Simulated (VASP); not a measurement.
# Pb: two structures compared in the RPA: fcc and bcc

Pb, Fm-3m (no. 225), 1 atom in the cell. PBE, RPA total energies; PAW potentials Pb_d_GW (PBE set).

## Input

INCAR.step1:
```
SYSTEM = Pb
ISMEAR = 0
SIGMA = 0.1
EDIFF = 1E-7
PREC = Accurate
LASPH = .TRUE.
LREAL = .FALSE.
LCHARG = .FALSE.
ENCUT = 337
GGA = PE
IBRION = 2
NSW = 40
ISIF = 3
EDIFFG = -0.003
LWAVE = .FALSE.
```

INCAR.step3:
```
SYSTEM = Pb
ISMEAR = 0
SIGMA = 0.1
EDIFF = 1E-8
PREC = Accurate
LASPH = .TRUE.
LREAL = .FALSE.
LCHARG = .FALSE.
ENCUT = 250
GGA = PE
LWAVE = .TRUE.
ALGO = Normal
KPAR = 8
```

INCAR.step4:
```
SYSTEM = Pb
ISMEAR = 0
SIGMA = 0.1
EDIFF = 1E-8
PREC = Accurate
LASPH = .TRUE.
LREAL = .FALSE.
LCHARG = .FALSE.
ENCUT = 250
GGA = PE
ALGO = Eigenval
NELM = 1
LWAVE = .FALSE.
PRECFOCK = Fast
LHFCALC = .TRUE.
AEXX = 1.0
ALDAC = 0.0
AGGAC = 0.0
KPAR = 8
```

INCAR.step5:
```
SYSTEM = Pb
ISMEAR = 0
SIGMA = 0.1
EDIFF = 1E-8
PREC = Accurate
LASPH = .TRUE.
LREAL = .FALSE.
LCHARG = .FALSE.
ENCUT = 250
GGA = PE
ALGO = ACFDT
NOMEGA = 16
LWAVE = .FALSE.
PRECFOCK = Fast
ESF_SPLINES = .TRUE.
```

KPOINTS.step1:
```
k-points
0
Gamma
  11 11 11
```

KPOINTS.step2:
```
k-points
0
Gamma
  12 12 12
```

KPOINTS.step3:
```
k-points
0
Gamma
  7 7 7
```

POSCAR.step1:
```
Pb
1.0
    0.0000000000      2.4750200000      2.4750200000
    2.4750200000      0.0000000000      2.4750200000
    2.4750200000      2.4750200000      0.0000000000
Pb
1
Direct
    0.0000000000      0.0000000000      0.0000000000
```

POSCAR.step2:
```
Pb
1.0
   -1.9644246758      1.9644246758      1.9644246758
    1.9644246758     -1.9644246758      1.9644246758
    1.9644246758      1.9644246758     -1.9644246758
Pb
1
Direct
    0.0000000000      0.0000000000      0.0000000000
```

Commands (each step's output is kept before the next begins):
```
cat potpaw_PBE.64/Pb_d_GW/POTCAR > POTCAR
cp INCAR.step1 INCAR
cp KPOINTS.step1 KPOINTS
cp POSCAR.step1 POSCAR
mpirun -np 8 vasp_std > vasp.out
cp CONTCAR CONTCAR.first
rm WAVECAR CHG
cp KPOINTS.step2 KPOINTS
cp POSCAR.step2 POSCAR
mpirun -np 8 vasp_std > vasp.out
cp CONTCAR CONTCAR.second
rm WAVECAR CHG
cp CONTCAR.first POSCAR
cp INCAR.step3 INCAR
cp KPOINTS.step3 KPOINTS
mpirun -np 8 vasp_std > vasp.out
cp CONTCAR.first POSCAR
cp INCAR.step4 INCAR
mpirun -np 8 vasp_std > vasp.out
rm WAVECAR CHG
cp CONTCAR.first POSCAR
cp INCAR.step5 INCAR
mpirun -np 8 vasp_std > vasp.out
rm WAVECAR CHG
cp CONTCAR.second POSCAR
cp INCAR.step3 INCAR
mpirun -np 8 vasp_std > vasp.out
cp CONTCAR.second POSCAR
cp INCAR.step4 INCAR
mpirun -np 8 vasp_std > vasp.out
rm WAVECAR CHG
cp CONTCAR.second POSCAR
cp INCAR.step5 INCAR
mpirun -np 8 vasp_std > vasp.out
```

## Result

- RPA energy difference (meV/atom): 28.5

Energy of bcc less fcc, each relaxed in PBE:

| Method | meV/atom |
|---|---|
| PBE | 31 |
| Exact exchange, no correlation | 35 |
| RPA | 28.5 |

Limits: The mesh is coarse for a metal, so differences of ten or twenty meV/atom between the methods mean little.

VASP 6.6.1 took 516 s on 8 cores (Intel Xeon 6975P-C (Granite Rapids)), a shared host.
